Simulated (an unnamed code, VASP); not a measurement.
# Cross-check of Si4Rh3 (Pnma) between VASP and the unnamed code

One calculation is typed for both programs; each brings its own data sets. How far apart do they land? Of the first pair: The structure shown is the start of the unnamed-code relaxation below; VASP solves that cell, so the two are compared at the walk's first step.

Program: the unnamed code. Level of theory: plane waves, with VASP 6.6.1 beside it; PBEsol. Results are calculated unless marked as measured.

**1. Starting point**

Symmetry: Pnma, No. 62, orthorhombic system. The conventional cell has a = 18.832 Å, b = 3.622 Å, c = 5.828 Å, α = 90.00°, β = 90.00°, γ = 90.00°. Nearest to Si lie 4 Rh at 2.32 to 2.39 Å and 2 Si at 2.59 Å. Si has 6 Rh at 2.39 to 2.61 Å and 2 Si at 2.64 Å nearest. Nearest to Si lie 6 Rh at 2.41 to 2.61 Å. Nearest to Si lie 4 Rh at 2.46 to 2.50 Å and 4 Si at 2.59 to 2.61 Å. Nearest to Rh lie 7 Si at 2.39 to 2.61 Å. Nearest to Rh lie 6 Si at 2.32 to 2.47 Å. Farther neighbours are not listed.

**2. The unnamed code: relaxation, PBEsol**

The unnamed code runs on its default PAW (the set named soft_2) files.

The two programs are compared at the cell with which this relaxation starts, whose forces are those of its first step.

input.yaml

```yaml
crystal:
  lattice:
    - [18.8317262, 0.0, 0.0]
    - [0.0, 3.6224202, 0.0]
    - [0.0, 0.0, 5.8280874]
  atoms:
    - { symbol: Si, position: [0.14320673, 0.25, 0.38678844] }
    - { symbol: Si, position: [0.85679327, 0.75, 0.61321156] }
    - { symbol: Si, position: [0.35679327, 0.75, 0.88678844] }
    - { symbol: Si, position: [0.64320673, 0.25, 0.11321156] }
    - { symbol: Si, position: [0.231731, 0.75, 0.22135498] }
    - { symbol: Si, position: [0.768269, 0.25, 0.77864502] }
    - { symbol: Si, position: [0.268269, 0.25, 0.72135498] }
    - { symbol: Si, position: [0.731731, 0.75, 0.27864502] }
    - { symbol: Si, position: [0.40965657, 0.25, 0.42858765] }
    - { symbol: Si, position: [0.59034343, 0.75, 0.57141235] }
    - { symbol: Si, position: [0.09034343, 0.75, 0.92858765] }
    - { symbol: Si, position: [0.90965657, 0.25, 0.07141235] }
    - { symbol: Si, position: [0.04942306, 0.75, 0.48017547] }
    - { symbol: Si, position: [0.95057694, 0.25, 0.51982453] }
    - { symbol: Si, position: [0.45057694, 0.25, 0.98017547] }
    - { symbol: Si, position: [0.54942306, 0.75, 0.01982453] }
    - { symbol: Rh, position: [0.03203896, 0.25, 0.18937411] }
    - { symbol: Rh, position: [0.96796104, 0.75, 0.81062589] }
    - { symbol: Rh, position: [0.46796104, 0.75, 0.68937411] }
    - { symbol: Rh, position: [0.53203896, 0.25, 0.31062589] }
    - { symbol: Rh, position: [0.17625557, 0.25, 0.00352007] }
    - { symbol: Rh, position: [0.82374443, 0.75, 0.99647993] }
    - { symbol: Rh, position: [0.32374443, 0.75, 0.50352007] }
    - { symbol: Rh, position: [0.67625557, 0.25, 0.49647993] }
    - { symbol: Rh, position: [0.32567338, 0.25, 0.11341965] }
    - { symbol: Rh, position: [0.67432662, 0.75, 0.88658035] }
    - { symbol: Rh, position: [0.17432662, 0.75, 0.61341965] }
    - { symbol: Rh, position: [0.82567338, 0.25, 0.38658035] }
basis:
  ecutwfc: 420
  xc_grid: 2
hamiltonian:
  xc: pbesol
kpoints:
  mp_grid: { grid: [2, 11, 7] }
scf:
  occupations: { method: fermi_dirac, width: 0.05 }
  max_iter: 150
output:
  forces: true
  stress: true
relax:
  f_tol: 0.01
  max_steps: 60
  cell: {}
checkpoint:
  write: "../pbesol.run"
  compress: false
  write_wavefunctions: false
  write_every: 100000
```

Command:

```sh
$ dft run input.yaml --threads 4 --pin off --max-ram 5652MiB --backend cpu --events-out ev --progress --plain --runs-dir out
```

Numbers of over 12 decimals in the logs are rounded to 6 here.

What it wrote:

```text
Engine: dft, aarch64-unknown-linux-gnu
Pseudopotentials: kind: paw
Pseudopotential: Si, paw, valence charge 4, recommended cutoff 420 eV (normal), Si.paw
Pseudopotential: Rh, paw, valence charge 17, recommended cutoff 420 eV (normal), Rh.paw
Functional definition: PBEsol
  exchange = pbesol_x
  correlation = pbesol_c
Crystal: 28 atoms, lattice volume = 397.571 Å³
Basis set: ecut = 420 eV, 7777 PW (Γ), exchange–correlation on 256×50×80 points (8 copies of the dense FFT grid, shifted against one another)
Bands: 162, of which v1, the nominal top of the filled ones, is band 134 counted from 1 (133 counted from 0)
Symmetry: 8 space group operations
Space group: Pnma (ITA 62), of the structure as read, at distance tolerance 7.4e-5 Å
k-points: 48 of 154
Non-local potential: Si, projectors of the file, l = 0: 2, l = 1: 2, l = 2: 2
Non-local potential: Rh, projectors of the file, l = 0: 3, l = 1: 2, l = 2: 2, l = 3: 1
PAW form: soft (Blöchl's): semilocal exchange-correlation on the pseudo side does not see the compensation charge
PAW frozen core: Si, regenerated for the run's functional, and the local potential with it (the file was generated under x = pbe(κ = 0.804, μ = 0.219515), c = pbe(β = 0.066725))
PAW frozen core: Rh, regenerated for the run's functional, and the local potential with it (the file was generated under x = pbe(κ = 0.804, μ = 0.219515), c = pbe(β = 0.066725))
PAW one-centre angular grid: Si, 110 points (default); XC on 64 Gauss nodes
PAW one-centre angular grid: Rh, 590 points (default); XC on 64 Gauss nodes
Initial density: superposition of atomic densities (neutral atoms: chi_scale 0, normalization atom), corrected by the library's trained network
Initial wavefunctions: pseudopotential atomic-orbital guess
Functional: x = pbesol(κ = 0.804, μ = 0.123457), c = pbesol(β = 0.046)
SCF iter   1: F=—  HF=-86030.832683 eV  |F-HF|=—  |Δ(HF+E_count)|=         —  Δρ=7.36e-3  dr2=2.38e-1  ethr=1.77e-3  ⟨swp⟩=5.9  Hψ=29972  notcnv=0  defer=181
preconditioner: auto → Kerker (q_TF=auto, 2.555 Å⁻¹)  [metal: Δε(μ)=0.021 eV  Ē_g=7.252 eV  σ=0.050 eV  W_gap=0.11  n_scr=116 (ndim 8)  ℏωp=24.4 eV  f_vac=0.000  D(μ)=4.64/eV (n_scr^D=18)]
SCF iter   2: F=—  HF=-86030.810003 eV  |F-HF|=—  |Δ(HF+E_count)|=   2.27e-2  Δρ=3.71e-3  dr2=1.01e-1  ethr=8.86e-5  ⟨swp⟩=1.7  Hψ=9535  notcnv=0  defer=526
SCF iter   3: F=—  HF=-86030.798497 eV  |F-HF|=—  |Δ(HF+E_count)|=   1.15e-2  Δρ=7.12e-4  dr2=1.51e-2  ethr=3.75e-5  ⟨swp⟩=2.6  Hψ=10305  notcnv=0  defer=526
SCF iter   4: F=—  HF=-86030.796812 eV  |F-HF|=—  |Δ(HF+E_count)|=   1.68e-3  Δρ=2.90e-4  dr2=1.25e-3  ethr=5.65e-6  ⟨swp⟩=2.6  Hψ=10322  notcnv=0  defer=526
SCF iter   5: F=—  HF=-86030.796706 eV  |F-HF|=—  |Δ(HF+E_count)|=   1.06e-4  Δρ=9.72e-5  dr2=1.40e-4  ethr=4.67e-7  ⟨swp⟩=2.4  Hψ=10159  notcnv=0  defer=526
SCF iter   6: F=—  HF=-86030.796698 eV  |F-HF|=—  |Δ(HF+E_count)|=   8.82e-6  Δρ=3.63e-5  dr2=1.31e-5  ethr=5.23e-8  ⟨swp⟩=2.4  Hψ=10712  notcnv=0  defer=526
SCF iter   7: F=—  HF=-86030.795301 eV  |F-HF|=—  |Δ(HF+E_count)|=   1.40e-3  Δρ=1.08e-5  dr2=8.52e-7  ethr=4.89e-9  ⟨swp⟩=2.3  Hψ=10668  notcnv=0  defer=585
SCF iter   8: F=—  HF=-86030.795301 eV  |F-HF|=—  |Δ(HF+E_count)|=   1.19e-7  Δρ=5.37e-6  dr2=1.13e-7  ethr=3.18e-10  ⟨swp⟩=2.1  Hψ=11027  notcnv=0  defer=585
SCF iter   9: F=-86030.795301 eV  HF=-86030.795301 eV  |F-HF|=4.71e-9  |Δ(HF+E_count)|=   5.06e-9  Δρ=1.64e-6  dr2=1.39e-8  ethr=3.73e-11  ⟨swp⟩=3.3  Hψ=20733  notcnv=0
SCF 1 converged in 9 iterations: F = -86030.795301 eV  dr2 = 1.39e-8
  greatest PAW one-centre occupation: 1.000 electrons in one spin orbital (limit 2), on the Rh atom at site 27 (counted from 0), in its partial waves of l = 0
relax step   1: F+E_penalty+E_count = -86030.79530051 eV  Δ(F+E_penalty+E_count) = +0.000e0 eV  max|allowed force component| = 1.673e-1 eV/Å  Δτ_max = 0.0000 Å  P = -2.052 GPa  Ω = 397.571 Å³  (9 SCF iters, dr2 threshold 1.00e-7 eV, accepted)
[...]
relax step   7: F+E_penalty+E_count = -86030.85890114 eV  Δ(F+E_penalty+E_count) = -9.697e-5 eV  max|allowed force component| = 7.730e-4 eV/Å  Δτ_max = 0.0010 Å  P = -0.000 GPa  Ω = 392.725 Å³  energy of the carried Pulay correction = +2.014e-3 eV  (6 SCF iters, dr2 threshold 1.57e-8 eV, accepted)
[...]
relax step   8: F+E_penalty+E_count = -86030.85692800 eV  Δ(F+E_penalty+E_count) = +1.973e-3 eV  max|allowed force component| = 7.494e-4 eV/Å  Δτ_max = 0.0000 Å  P = -0.002 GPa  Ω = 392.725 Å³  stress off target by 2.87e-3 GPa  SCF on the basis re-selected at this cell (its energy is not comparable with the rows above)  (8 SCF iters)
basis re-selected at this cell: Δ(F+E_penalty+E_count) = +1.973e-3 eV, ΔP = -0.002 GPa vs the last step (what re-selecting the basis moved, of the pressure what is left beyond the Pulay correction that the steps carried, after the strain that the cell walked since its last selection, with what the two solves' SCF thresholds leave and, on support functions, any second-order correction that the steps lacked; it is no m [...]
SCF converged after 8 iterations
Free energy (F): -86030.856928 eV
Harris-Foulkes:  -86030.856928 eV  (|F-HF|=2.91e-11)
Internal energy: -86030.821401 eV  (E = F + TS)
E sigma→0 (E₀):  -86030.839164 eV
Entropy (-TS):   -0.035527 eV (-1.269 meV/atom)
Fermi energy:    15.645572 eV
--- Per-component energies (eV) ---
  E_band       = -1888.113308
  E_kinetic    = 7608.824594
  E_local      = -28819.520583  (includes V_loc(G=0)·N_el)
  E_nonlocal   = 4666.530010
  E_hartree    = 11048.548238
  E_xc         = -3560.347903
  E_vxc        = -4135.816554  (∫ρ·V_xc dr)
  E_paw        = -50270.922652  (= ΣΔE_a)
  E_vpaw       = -3305.237340  (= ΣTr[D̂ρ^β])
  E_aug_tail   = 0.010090  (compensation charges beyond the density's cutoff)
  E_ewald      = -26707.762561
  E_core_change = 3.819367  (= ΣΔE_core)
  E_smearing   = -0.035527  (= −TS)
  E_closure    = -0.000000  (closes the sum)
  Σ components = -86030.856928   (vs F -86030.856928, Δ=0.00e0)
--- Forces (eV/Å), atoms counted from 1 ---
  atom   1  Si    -0.00012710    -0.00000000    -0.00039979
  atom   2  Si     0.00012710     0.00000000     0.00039979
  atom   3  Si     0.00012710    -0.00000000    -0.00039979
  atom   4  Si    -0.00012710     0.00000000     0.00039979
  atom   5  Si    -0.00011930     0.00000000     0.00027939
  atom   6  Si     0.00011930    -0.00000000    -0.00027939
  atom   7  Si     0.00011930     0.00000000     0.00027939
  atom   8  Si    -0.00011930    -0.00000000    -0.00027939
  atom   9  Si     0.00004842     0.00000000     0.00015317
  atom  10  Si    -0.00004842    -0.00000000    -0.00015317
  atom  11  Si    -0.00004842     0.00000000     0.00015317
  atom  12  Si     0.00004842    -0.00000000    -0.00015317
  atom  13  Si     0.00032746    -0.00000000     0.00074939
  atom  14  Si    -0.00032746     0.00000000    -0.00074939
  atom  15  Si    -0.00032746    -0.00000000     0.00074939
  atom  16  Si     0.00032746     0.00000000    -0.00074939
  atom  17  Rh    -0.00013731     0.00000000    -0.00035909
  atom  18  Rh     0.00013731    -0.00000000     0.00035909
  atom  19  Rh     0.00013731     0.00000000    -0.00035909
  atom  20  Rh    -0.00013731    -0.00000000     0.00035909
  atom  21  Rh     0.00067084     0.00000000     0.00003573
  atom  22  Rh    -0.00067084    -0.00000000    -0.00003573
  atom  23  Rh    -0.00067084     0.00000000     0.00003573
  atom  24  Rh     0.00067084    -0.00000000    -0.00003573
  atom  25  Rh    -0.00024545    -0.00000000     0.00010197
  atom  26  Rh     0.00024545     0.00000000    -0.00010197
  atom  27  Rh     0.00024545    -0.00000000     0.00010197
  atom  28  Rh    -0.00024545     0.00000000    -0.00010197
  max |Σ_I F_I| component: 1.22e-19 eV/Å
--- Stress (GPa, compression-positive) ---
       -0.002871      -0.000000      -0.000000
       -0.000000      -0.001970       0.000000
       -0.000000       0.000000      -0.001186
  P = ⅓ Tr σ = -0.0020 GPa (-0.020 kbar)
--- Relaxed structure (7 steps of the walk, 7 accepted, 1 SCFs on fresh bases) ---
  F+E_penalty+E_count = -86030.85692800 eV   max|allowed force component| = 7.494e-4 eV/Å   (the final SCF, on the basis selected at the relaxed cell)
  cell:  # Å, volume = 392.7254 Å³
    - [18.746246, 0, 0]
    - [0, 3.622993, 0]
    - [0, 0, 5.782388]
  atoms:
    - { symbol: Si, position: [0.143386, 0.250000, 0.389068] }
    - { symbol: Si, position: [0.856614, 0.750000, 0.610932] }
    - { symbol: Si, position: [0.356614, 0.750000, 0.889068] }
    - { symbol: Si, position: [0.643386, 0.250000, 0.110932] }
    - { symbol: Si, position: [0.231867, 0.750000, 0.219017] }
    - { symbol: Si, position: [0.768133, 0.250000, 0.780983] }
    - { symbol: Si, position: [0.268133, 0.250000, 0.719017] }
    - { symbol: Si, position: [0.731867, 0.750000, 0.280983] }
    - { symbol: Si, position: [0.409671, 0.250000, 0.432809] }
    - { symbol: Si, position: [0.590329, 0.750000, 0.567191] }
    - { symbol: Si, position: [0.090329, 0.750000, 0.932809] }
    - { symbol: Si, position: [0.909671, 0.250000, 0.067191] }
    - { symbol: Si, position: [0.049538, 0.750000, 0.479279] }
    - { symbol: Si, position: [0.950462, 0.250000, 0.520721] }
    - { symbol: Si, position: [0.450462, 0.250000, 0.979279] }
    - { symbol: Si, position: [0.549538, 0.750000, 0.020721] }
    - { symbol: Rh, position: [0.032044, 0.250000, 0.186253] }
    - { symbol: Rh, position: [0.967956, 0.750000, 0.813747] }
    - { symbol: Rh, position: [0.467956, 0.750000, 0.686253] }
    - { symbol: Rh, position: [0.532044, 0.250000, 0.313747] }
    - { symbol: Rh, position: [0.176052, 0.250000, 0.00282191] }
    - { symbol: Rh, position: [0.823948, 0.750000, 0.997178] }
    - { symbol: Rh, position: [0.323948, 0.750000, 0.502822] }
    - { symbol: Rh, position: [0.676052, 0.250000, 0.497178] }
    - { symbol: Rh, position: [0.324890, 0.250000, 0.115977] }
    - { symbol: Rh, position: [0.675110, 0.750000, 0.884023] }
    - { symbol: Rh, position: [0.175110, 0.750000, 0.615977] }
    - { symbol: Rh, position: [0.824890, 0.250000, 0.384023] }
```

Run time: 6.5 min. Hardware: 4 threads of Arm Neoverse V2, shared host; peak memory 3 GiB.

In the SCF lines HF is the Harris–Foulkes energy and dr2 the Hartree energy of the density residual, in eV; the loop may stop once dr2 is under the threshold and the program's other checks hold. Hψ counts applications of the Hamiltonian.

(Part 1 of 3 ends here.)

[Lines on the potential files, build, host, timing and source positions are cut from VASP's logs without a mark.]

[Logs are printed without paths, hosts, clocks, repeated set-up lines and the standing remarks that a program may print on its own settings, such as how far it seeks lower states.]

[Hosts, paths, dates, database ids (printed as entryN), source tags and the programs' standing remarks are cut or masked in the printed files.]

[VASP runs that did not converge can be left out without a line of their own.]
